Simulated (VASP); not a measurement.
HfCuSi2, 8 atoms in the cell. The typed cell holds 8 atoms: a = 3.661 Å, b = 3.661 Å, c = 8.964 Å, α = 90.00°, β = 90.00°, γ = 90.00°. The cell comes from a database or a generator and needn't be the stable form of this composition. The cell isn't the ideal one: atoms moved at random, drawn with an rms of 0.05 Å.

```yaml
Program: VASP 6.6.1
Task: single point
Functional: PBE
Potentials_or_basis: VASP PAW PBE potentials, release 64 (Hf_pv, Cu, Si)
Cutoff: 520 eV
k_mesh: 7 × 7 × 3
Occupations: fermi-dirac, width 0.05 eV
Spin: no spin polarisation
Further_INCAR_settings: ALGO = Normal; EDIFF = 1e-07; NBANDS = 39
```

Potentials or basis: VASP PAW PBE potentials, release 64 (Hf_pv, Cu, Si).

The run is started by

```sh
$ cat potpaw_PBE.64/Hf_pv/POTCAR potpaw_PBE.64/Cu/POTCAR potpaw_PBE.64/Si/POTCAR > POTCAR
$ mpirun -np 1 vasp_std > vasp.out
```

Hardware: 1 thread of Intel(R) Xeon(R) 6975P-C (Granite Rapids) (shared host).

Estimate the wall time of this run.

Wall time 6.9 min on 1 thread of Intel(R) Xeon(R) 6975P-C (Granite Rapids), on a shared host, peak memory 0.44 GiB. Counts: scf iterations 21, k points 74.
